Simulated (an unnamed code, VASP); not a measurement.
# Cross-check of Sc (hcp) between VASP and the unnamed code

One calculation is typed for both programs; each brings its own data sets. How far apart do they land? The cell is taken from a series of runs on this material, whose earlier steps may have relaxed, scaled, displaced or heated it; both programs get it as it stands.

Program: the unnamed code. Level of theory: plane waves, with VASP 6.6.1 beside it; PBE0. Results are calculated unless marked as measured.

### Step 1. The structure

It takes space group P6_3/mmc (No. 194, hexagonal). Conventional cell: a = 3.321 Å, b = 3.321 Å, c = 5.166 Å, α = 90.00°, β = 90.00°, γ = 120.00°. Sc has 12 Sc at 3.22 to 3.32 Å nearest.

### Step 2. VASP: single point, PBE0

A single point takes one fixed geometry, so differences don't come from the geometry; what else differs is listed under the comparison.

Lines of VASP's logs that name or quote its potential files are left out.

The run reads the wave functions of an earlier VASP run, which isn't shown here.

The input, INCAR:

```
SYSTEM = Sc
PREC = Accurate
ENCUT = 400
EDIFF = 1E-06
NELM = 100
ISMEAR = -1
SIGMA = 0.05
LREAL = .FALSE.
ALGO = Normal
LHFCALC = .TRUE.
AEXX = 0.25
GGA = PE
LASPH = .TRUE.
NBANDS = 17
PRECFOCK = Fast
LORBIT = 11
LWAVE = .FALSE.
LCHARG = .FALSE.
KPAR = 8
ISIF = 2
```

The input, POSCAR:

```
Sc
1.0
    3.3205719673      0.0000000000      0.0000000000
   -1.6602859836      2.8756996787      0.0000000000
    0.0000000000      0.0000000000      5.1658677082
Sc
2
Direct
    0.3333333333      0.6666666667      0.2500000000
    0.6666666667      0.3333333333      0.7500000000
```

The input, KPOINTS:

```
Automatic mesh
0
Gamma
8 8 5
0 0 0
```

PAW data sets: Sc_sv (PBE family, release 64).

On the command line:

```bash
$ mpirun -np 8 vasp_std
```

Numbers of over 12 decimals in the logs are rounded to 6 here.

Log:

```text
[banner, memory and clock lines left out]
running    8 mpi-ranks, on    1 nodes
 distrk:  each k-point on    1 cores,    8 groups
 distr:  one band on    1 cores,    1 groups

 POSCAR found type information on POSCAR Sc
 POSCAR found :  1 types and       2 ions
|                                                                             |
|           W    W    AA    RRRRR   N    N  II  N    N   GGGG   !!!           |
|           W    W   A  A   R    R  NN   N  II  NN   N  G    G  !!!           |
|           W    W  A    A  R    R  N N  N  II  N N  N  G       !!!           |
|           W WW W  AAAAAA  RRRRR   N  N N  II  N  N N  G  GGG   !            |
|           WW  WW  A    A  R   R   N   NN  II  N   NN  G    G                |
|           W    W  A    A  R    R  N    N  II  N    N   GGGG   !!!           |
|                                                                             |
|     For optimal performance we recommend to set                             |
|       NCORE = 2 up to number-of-cores-per-socket                            |
|     NCORE specifies how many cores store one orbital (NPAR=cpu/NCORE).      |
|     This setting can greatly improve the performance of VASP for DFT.       |
|     The default, NCORE=1 might be grossly inefficient on modern             |
|     multi-core architectures or massively parallel machines. Do your        |
|     Unfortunately you need to use the default for GW and RPA                |
|     calculations (for HF NCORE is supported but not extensively tested      |
|     yet).                                                                   |
|                                                                             |

 LDA part: xc-table for (Slater+PW92), standard interpolation
 found WAVECAR, reading the header
 POSCAR, INCAR and KPOINTS ok, starting setup
 FFT: planning ... GRIDC
 FFT: planning ... GRID_SOFT
 FFT: planning ... GRID
 reading WAVECAR
 the WAVECAR file was read successfully
 initial charge from wavefunction
 entering main loop
       N       E                     dE             d eps       ncg     rms          rms(c)
DAV:   1    -0.164162985137E+02   -0.16416E+02   -0.19485E+00  1367   0.120E+01    0.200E+00
DAV:   2    -0.164544280942E+02   -0.38130E-01   -0.11345E-01  1325   0.292E+00    0.115E+00
DAV:   3    -0.164444342347E+02    0.99939E-02   -0.39193E-02  1308   0.231E+00    0.494E-01
DAV:   4    -0.164431671133E+02    0.12671E-02   -0.16420E-02  1315   0.118E+00    0.216E-01
DAV:   5    -0.164435742966E+02   -0.40718E-03   -0.68713E-03  1454   0.462E-01    0.116E-01
DAV:   6    -0.164441316185E+02   -0.55732E-03   -0.37948E-03  1718   0.162E-01    0.693E-02
DAV:   7    -0.164445883158E+02   -0.45670E-03   -0.24593E-03  1884   0.851E-02    0.426E-02
DAV:   8    -0.164449210791E+02   -0.33276E-03   -0.16292E-03  1718   0.499E-02    0.271E-02
DAV:   9    -0.164451483243E+02   -0.22725E-03   -0.10636E-03  1195   0.326E-02    0.184E-02
DAV:  10    -0.164452977577E+02   -0.14943E-03   -0.68420E-04  1578   0.261E-02    0.130E-02
DAV:  11    -0.164453938058E+02   -0.96048E-04   -0.43279E-04  1132   0.188E-02    0.979E-03
DAV:  12    -0.164454546725E+02   -0.60867E-04   -0.27162E-04   809   0.157E-02    0.792E-03
DAV:  13    -0.164454930162E+02   -0.38344E-04   -0.17054E-04   993   0.127E-02    0.587E-03
DAV:  14    -0.164455170424E+02   -0.24026E-04   -0.10582E-04   769   0.104E-02    0.485E-03
DAV:  15    -0.164455320409E+02   -0.14999E-04   -0.65836E-05   751   0.892E-03    0.370E-03
DAV:  16    -0.164455414007E+02   -0.93598E-05   -0.40874E-05   650   0.764E-03    0.296E-03
DAV:  17    -0.164455472667E+02   -0.58660E-05   -0.25574E-05   651   0.706E-03    0.228E-03
DAV:  18    -0.164455509163E+02   -0.36496E-05   -0.15742E-05   634   0.587E-03    0.186E-03
DAV:  19    -0.164455532042E+02   -0.22879E-05   -0.97535E-06   612   0.474E-03    0.139E-03
DAV:  20    -0.164455546345E+02   -0.14302E-05   -0.60530E-06   639   0.407E-03    0.113E-03
DAV:  21    -0.164455555378E+02   -0.90331E-06   -0.37552E-06   608   0.331E-03
   1 F= -.16445556E+02 E0= -.16443939E+02  d E =-.323351E-02
```

From OUTCAR (step 2):

```text
ion  position               nearest neighbor table
   1  0.333  0.667  0.250-   2 3.22   2 3.22   2 3.22   2 3.22   2 3.22   2 3.22
   2  0.667  0.333  0.750-   1 3.22   1 3.22   1 3.22   1 3.22   1 3.22   1 3.22

  LATTYP: Found a hexagonal cell.
 ALAT       =     3.3205719673
 C/A-ratio  =     1.5557162317

 Subroutine GETGRP returns: Found 24 space group operations
 (whereof 12 operations were pure point group operations)

The static configuration has the point symmetry D_3d.
 The point group associated with its full space group is D_6h.

 Found     30 irreducible k-points:

   k-points           NKPTS =     30   k-points in BZ     NKDIM =    320   number of bands    NBANDS=     17

   dimension x,y,z NGX =    24 NGY =   24 NGZ =   36
   dimension x,y,z NGXF=    48 NGYF=   48 NGZF=   72

   ENCUT  =  400.0 eV  29.40 Ry    5.42 a.u.   5.42  5.42  8.42*2*pi/ulx,y,z

   NELECT =      22.0000    total number of electrons

 k-points in reciprocal lattice and weights: Automatic mesh
   0.00000000  0.00000000  0.00000000       0.003
   0.12500000  0.00000000  0.00000000       0.019
   0.25000000  0.00000000  0.00000000       0.019
   0.37500000  0.00000000  0.00000000       0.019
   0.50000000  0.00000000  0.00000000       0.009
   0.12500000  0.12500000  0.00000000       0.019
   0.25000000  0.12500000  0.00000000       0.038
   0.37500000  0.12500000  0.00000000       0.038
   0.25000000  0.25000000  0.00000000       0.019
[...]
0.25000000  0.25000000  0.40000000       0.038
   0.37500000  0.25000000  0.40000000       0.038

  exchange ACFDT corr.  =         0.00000000  see jH, gK, PRB 81, 115126

 average (electrostatic) potential at core
       1 -42.0295       2 -42.0295

 E-fermi :   3.7978

 k-point     1 :       0.0000    0.0000    0.0000
  band No.  band energies     occupation
    ...
      6     -27.3949      2.00000
      7     -27.3949      2.00000
      8     -27.3523      2.00000
      9      -2.9648      2.00000
     10       1.4711      2.00000
     11       4.3556      0.00003
     12       6.4663      0.00000
     13       6.4663      0.00000
     14       6.7787      0.00000
     15       6.9719      0.00000
    ...

 k-point     2 :       0.1250    0.0000    0.0000
  band No.  band energies     occupation
    ...
      6     -27.4375      2.00000
      7     -27.3995      2.00000
      8     -27.3622      2.00000
      9      -2.5806      2.00000
     10       1.7750      2.00000
     11       4.0279      0.01987
     12       5.8721      0.00000
     13       6.7004      0.00000
     14       6.7245      0.00000
     15       6.9958      0.00000
    ...

 k-point     3 :       0.2500    0.0000    0.0000
  band No.  band energies     occupation
    ...
      7     -27.4122      2.00000
      8     -27.3917      2.00000
      9      -1.5041      2.00000
     10       2.4339      2.00000
     11       3.0879      2.00000
     12       4.8484      0.00000
     13       6.2631      0.00000
     14       6.4823      0.00000
     15       6.6127      0.00000
     16       7.4465      0.00000
    ...

  Total        0.3405283      0.3405283      0.4709810      0.0000000     -0.0000000      0.0000000
  in kB       11.0602271     11.0602271     15.2972803      0.0000000     -0.0000000      0.0000000
  external PRESSURE =      12.4725782 kB  Pullay stress =       0.0000000 kB

  energy-cutoff  :      400.00
  volume of cell :       49.33
      direct lattice vectors                 reciprocal lattice vectors
     3.320571967  0.000000000  0.000000000     0.301152937  0.173870729  0.000000000
    -1.660285984  2.875699679  0.000000000     0.000000000  0.347741458  0.000000000
     0.000000000  0.000000000  5.165867708     0.000000000  0.000000000  0.193578321

 POSITION                                       TOTAL-FORCE (eV/Angst)
 -----------------------------------------------------------------------------------
     -0.00000      1.91713      1.29147        -0.000000      0.000000      0.000000
      1.66029      0.95857      3.87440         0.000000     -0.000000      0.000000
 -----------------------------------------------------------------------------------
    total drift:                                0.000000     -0.000000     -0.000000

  FREE ENERGIE OF THE ION-ELECTRON SYSTEM (eV)
  ---------------------------------------------------
  free  energy   TOTEN  =       -16.4455555378 eV

  energy  without entropy=      -16.4423220286  energy(sigma->0) =      -16.44393878

 total charge
# of ion       s       p       d       tot
------------------------------------------
    1        2.276   6.138   0.875   9.289
    2        2.276   6.138   0.875   9.289
--------------------------------------------------
tot          4.552  12.276   1.750  18.578

[... 3 further parts left out ...]
```

The k-mesh is coarse for a metal.

The run ends at a pressure of 1.25 GPa.

[end of part 1 of 2]

[Lines on the potential files, build, host, timing and source positions are cut from VASP's logs without a mark.]

[Logs are printed without paths, hosts, clocks, repeated set-up lines and the standing remarks that a program may print on its own settings, such as how far it seeks lower states.]

[Hosts, paths, dates, database ids (printed as entryN), source tags and the programs' standing remarks are cut or masked in the printed files.]

[VASP runs that did not converge can be left out without a line of their own.]
